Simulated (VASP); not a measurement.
# Li2S: cell size against the level of theory

Which functional gives the lattice of Li2S as experiment finds it, and is a dearer one worth its cost? The levels: PBE, LDA, r2SCAN and PBE + D3(BJ). LASPH is on for some levels and off for others; the table marks which. The start is a cell from a database of measured crystal structures.

Calculated with VASP 6.6.1; PBE; plane waves and PAW (Li_sv, S), in the first sound run; inputs show where later runs differ.

### Step 1. The structure

Before any relaxation, the start is as follows. It takes space group Fm-3m (No. 225, cubic). The conventional cell has a = 5.723 Å, b = 5.723 Å, c = 5.723 Å, α = 90.00°, β = 90.00°, γ = 90.00°. Li has 4 S at 2.48 Å nearest. Nearest to S lie 8 Li at 2.48 Å. Farther neighbours and most contacts between anions are not listed.

### Step 2. Relaxation with PBE

Properties are meant for the cell that this level of theory prefers, so cell and atoms are relaxed first (ISIF = 3) until forces and stress are small; EDIFFG sets the threshold. PBE, the usual starting point, adds the gradient of the density.

INCAR reads:

```
SYSTEM = Li2S
PREC = Accurate
ENCUT = 700
EDIFF = 1E-06
NELM = 100
ISMEAR = -1
SIGMA = 0.05
LREAL = .FALSE.
ALGO = Normal
GGA = PE
NBANDS = 12
LORBIT = 11
LWAVE = .FALSE.
LCHARG = .FALSE.
KPAR = 2
IBRION = 2
NSW = 60
ISIF = 3
EDIFFG = -0.01
```

POSCAR reads:

```
Li2S
1.0
    0.0000000000      2.8615000000      2.8615000000
    2.8615000000      0.0000000000      2.8615000000
    2.8615000000      2.8615000000      0.0000000000
Li S
2 1
Direct
    0.2500000000      0.2500000000      0.2500000000
    0.7500000000      0.7500000000      0.7500000000
    0.0000000000      0.0000000000      0.0000000000
```

KPOINTS reads:

```
Automatic mesh
0
Gamma
6 6 6
0 0 0
```

Potentials, in the order of the species: Li_sv and S (PBE family, release 64).

Started as:

```
$ mpirun -np 2 vasp_std
```

Log:

```text
[banner, memory and clock lines left out]
running    2 mpi-ranks, on    1 nodes
 distrk:  each k-point on    1 cores,    2 groups
 distr:  one band on    1 cores,    1 groups

 POSCAR found type information on POSCAR LiS
 POSCAR found :  2 types and       3 ions
 LDA part: xc-table for (Slater+PW92), standard interpolation
 POSCAR, INCAR and KPOINTS ok, starting setup
 FFT: planning ... GRIDC
 FFT: planning ... GRID_SOFT
 FFT: planning ... GRID
 WAVECAR not read
 entering main loop
       N       E                     dE             d eps       ncg     rms          rms(c)
DAV:   1     0.524195928325E+02    0.52420E+02   -0.64227E+03   384   0.119E+03
DAV:   2    -0.554575397180E+01   -0.57965E+02   -0.55340E+02   496   0.231E+02
DAV:   3    -0.120557675350E+02   -0.65100E+01   -0.64745E+01   692   0.536E+01
DAV:   4    -0.122933417117E+02   -0.23757E+00   -0.23746E+00   548   0.119E+01
DAV:   5    -0.122994883260E+02   -0.61466E-02   -0.61462E-02   564   0.162E+00    0.384E+00
DAV:   6    -0.119985389472E+02    0.30095E+00   -0.53953E-01   460   0.310E+00    0.287E+00
DAV:   7    -0.119832367435E+02    0.15302E-01   -0.14351E-01   512   0.181E+00    0.177E+00
DAV:   8    -0.119949088133E+02   -0.11672E-01   -0.33350E-02   528   0.107E+00    0.731E-01
DAV:   9    -0.119943433274E+02    0.56549E-03   -0.10779E-03   500   0.209E-01    0.444E-01
DAV:  10    -0.119946001333E+02   -0.25681E-03   -0.18315E-03   424   0.225E-01    0.281E-01
DAV:  11    -0.119945611125E+02    0.39021E-04   -0.13010E-04   552   0.796E-02    0.993E-02
DAV:  12    -0.119945624421E+02   -0.13296E-05   -0.33960E-06   500   0.153E-02    0.728E-02
DAV:  13    -0.119945632346E+02   -0.79245E-06   -0.13614E-05   488   0.195E-02    0.285E-03
DAV:  14    -0.119945632686E+02   -0.34041E-07   -0.61494E-07   308   0.744E-03
   1 F= -.11994563E+02 E0= -.11994563E+02  d E =-.119946E+02
 curvature:   0.00 expect dE= 0.000E+00 dE for cont linesearch  0.000E+00
 trial: gam= 0.00000 g(F)=  0.203E-48 g(S)=  0.112E-02 ort = 0.000E+00 (trialstep = 0.100E+01)
 search vector abs. value=  0.112E-02
 bond charge predicted
       N       E                     dE             d eps       ncg     rms          rms(c)
DAV:   1    -0.119972134815E+02   -0.26502E-02   -0.32591E-02   392   0.121E+00    0.329E-01
DAV:   2    -0.119956437770E+02    0.15697E-02   -0.52795E-03   532   0.482E-01    0.151E-01
DAV:   3    -0.119953841945E+02    0.25958E-03   -0.78465E-04   432   0.154E-01    0.835E-02
DAV:   4    -0.119953661210E+02    0.18074E-04   -0.44281E-05   624   0.437E-02    0.424E-02
DAV:   5    -0.119953639714E+02    0.21496E-05   -0.12953E-05   740   0.220E-02    0.161E-02
DAV:   6    -0.119953634301E+02    0.54131E-06   -0.54994E-07   316   0.780E-03
   2 F= -.11995363E+02 E0= -.11995363E+02  d E =-.800161E-03
 trial-energy change:   -0.000800  1 .order   -0.000788   -0.001118   -0.000458
 step:   1.5909(harm=  1.6953)  dis= 0.00000  next Energy=   -11.995501 (dE=-0.938E-03)
 bond charge predicted
       N       E                     dE             d eps       ncg     rms          rms(c)
DAV:   1    -0.119961865601E+02   -0.82259E-03   -0.11500E-02   388   0.717E-01    0.197E-01
DAV:   2    -0.119956347555E+02    0.55180E-03   -0.18644E-03   532   0.287E-01    0.906E-02
DAV:   3    -0.119955429677E+02    0.91788E-04   -0.27680E-04   432   0.913E-02    0.489E-02
DAV:   4    -0.119955377246E+02    0.52431E-05   -0.15715E-05   612   0.260E-02    0.248E-02
DAV:   5    -0.119955376047E+02    0.11991E-06   -0.42324E-06   688   0.130E-02
   3 F= -.11995538E+02 E0= -.11995538E+02  d E =-.974336E-03
 curvature:  -0.83 expect dE=-0.506E-05 dE for cont linesearch -0.506E-05
 trial: gam=-0.06845 g(F)=  0.820E-50 g(S)=  0.610E-05 ort = 0.826E-04 (trialstep = 0.112E+01)
 search vector abs. value=  0.334E-07
 reached required accuracy - stopping structural energy minimisation
```

The job ended after 23 s (2 MPI ranks of Intel Xeon Platinum 8488C (Sapphire Rapids), shared host; peak memory 0.39 GiB).

Lines that name or quote the potential files are left out of all logs, and their timing lines are given in words.

OUTCAR, selected parts (step 2):

```text
ion  position               nearest neighbor table
   1  0.250  0.250  0.250-   3 2.48   3 2.48   3 2.48   3 2.48
   2  0.750  0.750  0.750-   3 2.48   3 2.48   3 2.48   3 2.48
   3  0.000  0.000  0.000-   2 2.48   2 2.48   2 2.48   1 2.48   2 2.48   1 2.48   1 2.48   1 2.48

  LATTYP: Found a face centered cubic cell.
 ALAT       =     5.7230000000

 Subroutine GETGRP returns: Found 48 space group operations
 (whereof 48 operations were pure point group operations)

The static configuration has the point symmetry O_h .

 Found     16 irreducible k-points:

   k-points           NKPTS =     16   k-points in BZ     NKDIM =     16   number of bands    NBANDS=     12

   dimension x,y,z NGX =    36 NGY =   36 NGZ =   36
   dimension x,y,z NGXF=    72 NGYF=   72 NGZF=   72

   ENCUT  =  700.0 eV  51.45 Ry    7.17 a.u.   8.73  8.73  8.73*2*pi/ulx,y,z

   NELECT =      12.0000    total number of electrons

 k-points in reciprocal lattice and weights: Automatic mesh
   0.00000000  0.00000000  0.00000000       0.005
   0.16666667  0.00000000  0.00000000       0.037
   0.33333333  0.00000000  0.00000000       0.037
   0.50000000  0.00000000  0.00000000       0.019
   0.16666667  0.16666667  0.00000000       0.028
   0.33333333  0.16666667  0.00000000       0.111
   0.50000000  0.16666667  0.00000000       0.111
  -0.33333333  0.16666667  0.00000000       0.111
  -0.16666667  0.16666667  0.00000000       0.056
[...]
-0.33333333  0.33333333  0.16666667       0.111
  -0.33333333  0.50000000  0.16666667       0.056

 average (electrostatic) potential at core
       1 -61.7884       2 -61.7884       3 -87.8315

 E-fermi :   2.5254

 k-point     1 :       0.0000    0.0000    0.0000
  band No.  band energies     occupation
    ...
      2     -42.6795      2.00000
      3      -9.5664      2.00000
      4       1.4544      2.00000
      5       1.4544      2.00000
      6       1.4544      2.00000
      7       5.7170      0.00000
      8       7.6837      0.00000
      9       7.6837      0.00000
     10       7.6837      0.00000
     11      12.6303      0.00000
    ...

 k-point     2 :       0.1667    0.0000    0.0000
  band No.  band energies     occupation
    ...
      2     -42.6823      2.00000
      3      -9.4685      2.00000
      4       0.5044      2.00000
      5       1.3083      2.00000
      6       1.3083      2.00000
      7       6.3807      0.00000
      8       8.0564      0.00000
      9       8.0564      0.00000
     10       8.2835      0.00000
     11      11.4003      0.00000
    ...

 k-point     3 :       0.3333    0.0000    0.0000
  band No.  band energies     occupation
    ...
      2     -42.6896      2.00000
      3      -9.2536      2.00000
      4      -0.8535      2.00000
      5       1.0579      2.00000
      6       1.0579      2.00000
      7       7.1909      0.00000
      8       8.2076      0.00000
      9       8.2076      0.00000
     10       9.3975      0.00000
     11      11.8761      0.00000
    ...

  Total       -0.0112493     -0.0112493     -0.0112493      0.0000000      0.0000000      0.0000000
  in kB       -0.3891423     -0.3891423     -0.3891423      0.0000000      0.0000000      0.0000000
  external PRESSURE =      -0.3891423 kB  Pullay stress =       0.0000000 kB

  energy-cutoff  :      700.00
  volume of cell :       46.32
      direct lattice vectors                 reciprocal lattice vectors
    -0.000000000  2.850357878  2.850357878    -0.175416569  0.175416569  0.175416569
     2.850357878 -0.000000000  2.850357878     0.175416569 -0.175416569  0.175416569
     2.850357878  2.850357878 -0.000000000     0.175416569  0.175416569 -0.175416569

 POSITION                                       TOTAL-FORCE (eV/Angst)
 -----------------------------------------------------------------------------------
      1.42518      1.42518      1.42518        -0.000000     -0.000000     -0.000000
      4.27554      4.27554      4.27554         0.000000      0.000000      0.000000
      0.00000      0.00000      0.00000         0.000000     -0.000000      0.000000
 -----------------------------------------------------------------------------------
    total drift:                                0.000000      0.000000      0.000000

  FREE ENERGIE OF THE ION-ELECTRON SYSTEM (eV)
  ---------------------------------------------------
  free  energy   TOTEN  =       -11.9955376047 eV

  energy  without entropy=      -11.9955376047  energy(sigma->0) =      -11.99553760

 reached required accuracy - stopping structural energy minimisation

 total charge
# of ion       s       p       d       tot
------------------------------------------
    1        2.022   0.057   0.000   2.078
    2        2.022   0.057   0.000   2.078
    3        1.302   2.491   0.000   3.793
--------------------------------------------------
tot          5.345   2.605   0.000   7.949

[... 3 further parts left out ...]
```

CONTCAR:

```
Li2S
   1.00000000000000
    -0.0000000000000000    2.8503578780241368    2.8503578780241368
     2.8503578780241368   -0.0000000000000000    2.8503578780241368
     2.8503578780241368    2.8503578780241368   -0.0000000000000000
  Li              S
     2     1
Direct
     0.2500000000000000    0.2500000000000000    0.2500000000000000
     0.7500000000000000    0.7500000000000000    0.7500000000000000
     0.0000000000000000    0.0000000000000000    0.0000000000000000
```

The gap is read on the k-mesh alone, so it is an upper bound where the band edges lie off the mesh. The run keeps the 48 symmetry operations of its start, so it cannot find a distortion of lower symmetry.

Step by step:

```
step  energy less that of the first step (eV)  largest force (eV/Å)  pressure (GPa)  volume (Å³)
   1                                   0.0000                0.0000           -0.52        46.86
   2                                  -0.0008                0.0000           -0.21        46.52
   3                                  -0.0010                0.0000           -0.04        46.32
```

```
conventional cell, symmetrised  before  after  change
                         a (Å)   5.723  5.701  -0.4 %
                         b (Å)   5.723  5.701  -0.4 %
                         c (Å)   5.723  5.701  -0.4 %
              volume (Å³/atom)   15.62  15.44  -1.2 %
```

The relaxed structure:

```
Li S
1.0
     0.00000    2.85036    2.85036
     2.85036    0.00000    2.85036
     2.85036    2.85036    0.00000
Li S
2 1
Cartesian
  1.4252 1.4252 1.4252
  4.2755 4.2755 4.2755
  0.0000 0.0000 0.0000
```

Numbers from this step:

* electrons: 12
* bands: 12
* irreducible k-points: 16
* symmetry operations: 48
* free energy (TOTEN): -12.00 eV
* Fermi energy: 2.525 eV
* pressure: -0.03891 GPa
* metallic: no
* valence top at k: 0, 0, 0
* conduction bottom at k: 0.5, 0.5, 0
* least direct gap at k: 0, 0, 0
* SCF cycles over all ionic steps: 25
* gap on the k-mesh: 3.391 eV
* least direct gap on the k-mesh: 4.263 eV

It ends with forces that vanish by symmetry and a pressure of -0.04 GPa. The volume lies -1.2 % from that of the database's start, which holds the thermal and zero-point expansion of its experiment. The conventional cell has a = 5.701 Å. Against its usual tendency, PBE gives a cell smaller than the listed one.

(Continued in part 2 of 2.)

[Lines on the potential files, build, host, timing and source positions are cut from VASP's logs without a mark.]

[Logs are printed without paths, hosts, clocks, repeated set-up lines and the standing remarks that a program may print on its own settings, such as how far it seeks lower states.]

[Hosts, paths, dates, database ids (printed as entryN), source tags and the programs' standing remarks are cut or masked in the printed files.]

[A measured line is paired with the nearest computed mode of its activity, which favours agreement.]

[In band tables of VASP the shares of atoms and orbitals are scaled to a sum of 1 inside the atoms' spheres.]
